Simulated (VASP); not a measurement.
# AlIr (Pm-3m) in VASP: notebook

The runs below take AlIr through relaxation of cell and atoms, with PBEsol.

All numbers are computed with VASP 6.6.1; they aren't measurements. Logs are shortened: lines on timing, memory, paths and dates and some standing lists are left out, and cuts for length are marked.

## (1) The cell of the first run

Symmetry: Pm-3m, No. 221, cubic system. The conventional cell has a = 2.989 Å, b = 2.989 Å, c = 2.989 Å, α = 90.00°, β = 90.00°, γ = 90.00°. Al (site symmetry m-3m) has 8 Ir at 2.59 Å as nearest neighbours. Around Ir (site symmetry m-3m) lie 8 Al at 2.59 Å.

The cell comes from a database or a generator and needn't be the stable form of this composition.

## (2) Relaxation of cell and atoms, PBEsol, target pressure 1 GPa, at which the enthalpy is minimised (cell relaxed at 1 GPa)

Contents of INCAR:

```
SYSTEM = AlIr
  PREC = Accurate
  ENCUT = 600
  EDIFF = 1E-6
  ISMEAR = -1
  SIGMA = 0.08
  LREAL = .False.
  LASPH = .True.
  NELM = 60
  ALGO = Normal
  ISIF = 3
  LWAVE = .False.
  LCHARG = .False.
  GGA = PS
  IBRION = 2
  NSW = 100
  EDIFFG = -0.002
  PSTRESS = 10.0
```

Contents of KPOINTS:

```
Automatic mesh
0
Gamma
  16 16 16
  0 0 0
```

Contents of POSCAR:

```
AlIr
1.0
    2.9893915711      0.0000000000      0.0000000000
    0.0000000000      2.9893915711      0.0000000000
    0.0000000000      0.0000000000      2.9893915711
Al Ir
1 1
Direct
    0.0000000000      0.0000000000      0.0000000000
    0.5000000000      0.5000000000      0.5000000000
```

Potentials or basis: VASP PAW PBE potentials, release 64 (Al, Ir).

Started as:

```
cat potpaw_PBE.64/Al/POTCAR potpaw_PBE.64/Ir/POTCAR > POTCAR
mpirun -np 1 vasp_std > vasp.out
```

OUTCAR:

```text
SYSTEM = AlIr
   PREC = Accurate
   ENCUT = 600
   EDIFF = 1E-6
   ISMEAR = -1
   LREAL = .False.
   LASPH = .True.
   NELM = 60
   ISIF = 3
   GGA = PS
   IBRION = 2
   NSW = 100
   EDIFFG = -0.002
   PSTRESS = 10.0

 ion  position               nearest neighbor table
   1  0.000  0.000  0.000-   2 2.59   2 2.59   2 2.59   2 2.59   2 2.59   2 2.59   2 2.59   2 2.59

   2  0.500  0.500  0.500-   1 2.59   1 2.59   1 2.59   1 2.59   1 2.59   1 2.59   1 2.59   1 2.59

  LATTYP: Found a simple cubic cell.
 ALAT       =     2.9893915711

  Lattice vectors:

 A1 = (   2.9893915711,   0.0000000000,   0.0000000000)
 A2 = (   0.0000000000,   2.9893915711,   0.0000000000)
 A3 = (   0.0000000000,   0.0000000000,   2.9893915711)

Analysis of symmetry for initial positions (statically):
=====================================================================
 Subroutine PRICEL returns:
 Original cell was already a primitive cell.

 Routine SETGRP: Setting up the symmetry group for a
 simple cubic supercell.

 Subroutine GETGRP returns: Found 48 space group operations
 (whereof 48 operations were pure point group operations)
 out of a pool of 48 trial point group operations.

The static configuration has the point symmetry O_h .

Analysis of symmetry for dynamics (positions and initial velocities):
=====================================================================
 Subroutine PRICEL returns:
 Original cell was already a primitive cell.

 Routine SETGRP: Setting up the symmetry group for a
 simple cubic supercell.

 Subroutine GETGRP returns: Found 48 space group operations
 (whereof 48 operations were pure point group operations)
 out of a pool of 48 trial point group operations.

The dynamic configuration has the point symmetry O_h .

 Subroutine INISYM returns: Found 48 space group operations
 (whereof 48 operations are pure point group operations),
 and found     1 'primitive' translations

----------------------------------------------------------------------------------------

                                     Primitive cell

  volume of cell :      26.7146

  direct lattice vectors                    reciprocal lattice vectors
     2.989391571  0.000000000  0.000000000     0.334516231  0.000000000  0.000000000
     0.000000000  2.989391571  0.000000000     0.000000000  0.334516231  0.000000000
     0.000000000  0.000000000  2.989391571     0.000000000  0.000000000  0.334516231

  length of vectors
     2.989391571  2.989391571  2.989391571     0.334516231  0.334516231  0.334516231
[... 99 lines left out ...]
   IMIX   =      4    mixing-type and parameters
     AMIX     =   0.40;   BMIX     =  1.00
     AMIX_MAG =   1.60;   BMIX_MAG =  1.00
  volume/ion in A,a.u.               =      13.36        90.14
  Fermi-wavevector in a.u.,A,eV,Ry     =   1.253774  2.369288 21.387653  1.571948
  Thomas-Fermi vector in A             =   2.387610
   LORBIT       =      0    0 simple, 1 ext, 2 COOP (PROOUT), +10 PAW based schemes
   GGA     = PS    functional components
   LHFCALC =     F    Hartree Fock is set to
   AEXX    =    0.0000 exact exchange contribution
   IVDW    =     0    specifies the selected vdW correction
   LEPSILON=     F    determine dielectric tensor
   LRPA    =     F    only Hartree local field effects (RPA)
 conjugate gradient relaxation of ions
 non-spin polarized calculation
  energy-cutoff  :      600.00
  volume of cell :       26.71
 maximum number of plane-waves:       912
 NGX is ok and might be reduce to    24
   NGX = 11   NGY = 11   NGZ = 11

--------------------------------------- Ionic step        1  -------------------------------------------

 number of electron      12.0000000 magnetization

 Free energy of the ion-electron system (eV)
  ---------------------------------------------------
  ext. energy  EPLUGINS =         0.00000000
  ---------------------------------------------------
  free energy    TOTEN  =       -15.80302616 eV

  energy without entropy =      -15.79230288  energy(sigma->0) =      -15.79766452

------------------------ aborting loop because EDIFF is reached ----------------------------------------

  FORCE on cell =-STRESS in cart. coord.  units (eV):
  Direction    XX          YY          ZZ          XY          YZ          ZX
  --------------------------------------------------------------------------------------
  -------------------------------------------------------------------------------------
  Total        0.0699929      0.0699929      0.0699929      0.0000000      0.0000000     -0.0000000
  in kB        4.1977457      4.1977457      4.1977457      0.0000000      0.0000000     -0.0000000
  external PRESSURE =      -5.8022543 kB  Pullay stress =      10.0000000 kB
[... 63 lines left out ...]
--------------------------------------- Ionic step        3  -------------------------------------------

 number of electron      12.0000000 magnetization

 Free energy of the ion-electron system (eV)
  ---------------------------------------------------
  ext. energy  EPLUGINS =         0.00000000
  ---------------------------------------------------
  free energy    TOTEN  =       -15.80275041 eV

  energy without entropy =      -15.79211596  energy(sigma->0) =      -15.79743318

 E-fermi :  10.8547     XC(G=0): -12.7676

 val. band max:       10.8081984878   @ k =   0.4375   0.4375   0.0000
 cond. band min:      10.8575443804   @ k =   0.4375   0.4375   0.0625
 fundamental gap:      0.0493458926
 Fermi energy:        10.8547094150

 k-point     1 :       0.0000    0.0000    0.0000
  band No.  band energies     occupation
      1      -1.5075      2.00000
      2       4.9386      2.00000
      3       4.9386      2.00000
      4       9.0561      2.00000
      5       9.0561      2.00000
      6       9.0562      2.00000
      7      15.1443      0.00000
      8      15.1443      0.00000
      9      15.1443      0.00000
     10      20.7702      0.00000
[... 287 lines left out ...]
 k-point    24 :       0.5000    0.1250    0.0000
  band No.  band energies     occupation
      1       2.4825      2.00000
      2       3.4071      2.00000
      3       5.9149      2.00000
      4       7.1141      2.00000
      5       7.1632      2.00000
      6       9.0157      2.00000
      7      11.1147      0.07464
      8      17.0456      0.00000
      9      18.2661      0.00000
     10      20.8318      0.00000

 [... further k-points ...]

------------------------ aborting loop because EDIFF is reached ----------------------------------------

  FORCE on cell =-STRESS in cart. coord.  units (eV):
  Direction    XX          YY          ZZ          XY          YZ          ZX
  --------------------------------------------------------------------------------------
  -------------------------------------------------------------------------------------
  Total        0.1667585      0.1667585      0.1667585      0.0000000      0.0000000     -0.0000000
  in kB       10.0247347     10.0247347     10.0247347      0.0000000      0.0000000     -0.0000000
  external PRESSURE =       0.0247347 kB  Pullay stress =      10.0000000 kB
[... 21 lines left out ...]
  energy  without entropy=      -15.7921159596  energy(sigma->0) =      -15.79743318

  enthalpy is  TOTEN    =       -15.6364033861 eV   P V=        0.1663470205

 reached required accuracy - stopping structural energy minimisation
```

OSZICAR:

```text
N       E                     dE             d eps       ncg     rms          rms(c)
DAV:   1     0.655856701401E+02    0.65586E+02   -0.58624E+03  3324   0.120E+03
DAV:   2    -0.135298819526E+02   -0.79116E+02   -0.73117E+02  3314   0.244E+02
DAV:   3    -0.165303065482E+02   -0.30004E+01   -0.29209E+01  4126   0.523E+01
DAV:   4    -0.165805048841E+02   -0.50198E-01   -0.50098E-01  3844   0.630E+00
[... 18 lines left out ...]
DAV:   1    -0.158047740762E+02   -0.32521E-02   -0.47503E-02  3492   0.332E+00    0.389E-01
DAV:   2    -0.158028234381E+02    0.19506E-02   -0.13148E-02  3854   0.133E+00    0.617E-02
DAV:   3    -0.158027644597E+02    0.58978E-04   -0.26719E-04  3634   0.195E-01    0.255E-02
DAV:   4    -0.158027505410E+02    0.13919E-04   -0.31530E-05  3502   0.344E-02    0.679E-03
DAV:   5    -0.158027504066E+02    0.13439E-06   -0.19603E-06  2190   0.154E-02
   3 F= -.15636403E+02 E0= -.15631086E+02  d E =-.116472E-03
```

It took 28 s on 1 thread of Intel Xeon Platinum 8559C (Emerald Rapids), shared host; peak memory 0.2 GiB.

Results:

```yaml
Free_energy: -15.8028 eV
Relaxed_volume: 13.33 Å³/atom
Relaxed_cell: a = 2.987 Å, b = 2.987 Å, c = 2.987 Å, α = 90.00°, β = 90.00°, γ = 90.00°
Space_group_after_relaxing_to_0.05_Å: Pm-3m (No. 221)
Energy_change_on_relaxing_the_enthalpy_is_what_falls: +0.1 meV/atom
Ionic_steps: 3
Pressure_after_relaxing: 1.0 GPa
Band_gap_on_the_k_mesh: none (metal or under the smearing width)
```

The path:
| step | energy change (eV) | largest force (eV/Å) | pressure (GPa) | volume (Å³) |
| --- | --- | --- | --- | --- |
| 1 | 0.0000 | 0.0000 | 0.42 | 26.71 |
| 2 | 0.0015 | 0.0000 | 2.19 | 26.53 |
| 3 | 0.0003 | 0.0000 | 1.00 | 26.65 |

Final structure:
```xyz
2
Lattice="2.9870 0.0000 0.0000 0.0000 2.9870 0.0000 0.0000 0.0000 2.9870" Properties=species:S:1:pos:R:3 pbc="T T T"
Al    0.0000    0.0000    0.0000
Ir    1.4935    1.4935    1.4935
```

Caveat: the cell is relaxed towards a set pressure, so the enthalpy falls and the energy may rise; the PAW data sets were made with another functional, which shifts forces and pressure a little.

## (3) Relaxation of cell and atoms, PBEsol, target pressure 2 GPa, at which the enthalpy is minimised (cell relaxed at 2 GPa)

Contents of INCAR:

```
SYSTEM = AlIr
  ALGO = Normal
  EDIFF = 1E-7
  EDIFFG = -0.002
  ENCUT = 600
  GGA = PS
  IBRION = 2
  ISIF = 3
  ISMEAR = -1
  LASPH = .True.
  LCHARG = .False.
  LREAL = .False.
  LWAVE = .False.
  NELM = 60
  NSW = 100
  PREC = Accurate
  PSTRESS = 20.0
  SIGMA = 0.08
```

Contents of KPOINTS:

```
k-points
0
Gamma
  16 16 16
  0 0 0
```

POSCAR is that of step 2.

Potentials or basis: VASP PAW PBE potentials, release 64 (Al, Ir).

Started as:

```
cat potpaw_PBE.64/Al/POTCAR potpaw_PBE.64/Ir/POTCAR > POTCAR
mpirun -np 1 vasp_std > vasp.out
```

Wall time 31 s (1 thread of Intel Xeon Platinum 8559C (Emerald Rapids), shared host); peak memory 0.2 GiB.

Results (log left out):

```yaml
Free_energy: -15.8018 eV
Relaxed_volume: 13.27 Å³/atom
Relaxed_cell: a = 2.983 Å, b = 2.983 Å, c = 2.983 Å, α = 90.00°, β = 90.00°, γ = 90.00°
Space_group_after_relaxing_to_0.05_Å: Pm-3m (No. 221)
Energy_change_on_relaxing_the_enthalpy_is_what_falls: +0.6 meV/atom
Ionic_steps: 3
Pressure_after_relaxing: 2.0 GPa
Band_gap_on_the_k_mesh: none (metal or under the smearing width)
```

The path:
| step | energy change (eV) | largest force (eV/Å) | pressure (GPa) | volume (Å³) |
| --- | --- | --- | --- | --- |
| 1 | 0.0000 | 0.0000 | 0.42 | 26.71 |
| 2 | 0.0091 | 0.0000 | 5.41 | 26.21 |
| 3 | 0.0012 | 0.0000 | 2.00 | 26.55 |

Final structure:
```
CELL_PARAMETERS angstrom
2.98315 0.00000 0.00000
0.00000 2.98315 0.00000
0.00000 0.00000 2.98315
ATOMIC_POSITIONS crystal
Al 0.00000 0.00000 0.00000
Ir 0.50000 0.50000 0.50000
```

Levels at points of the mesh, in eV from the Fermi level:
```csv
k point,band 4,band 5,band 6,band 7,band 8,band 9
"(0.00, 0.00, 0.00)",-1.81,-1.81,-1.81,4.30,4.30,4.30
"(0.50, 0.00, 0.00)",-3.77,-3.77,-1.52,0.26,5.92,9.17
"(0.50, 0.50, 0.00)",-3.32,-3.30,-3.30,-0.25,2.26,5.25
"(0.50, 0.50, 0.50)",-0.14,-0.14,1.12,1.98,1.98,1.98
```

Caveat: the cell is relaxed towards a set pressure, so the enthalpy falls and the energy may rise; the PAW data sets were made with another functional, which shifts forces and pressure a little. Spin-orbit coupling is left out, which matters for the levels of Ir.

(Continued in part 2 of 2.)
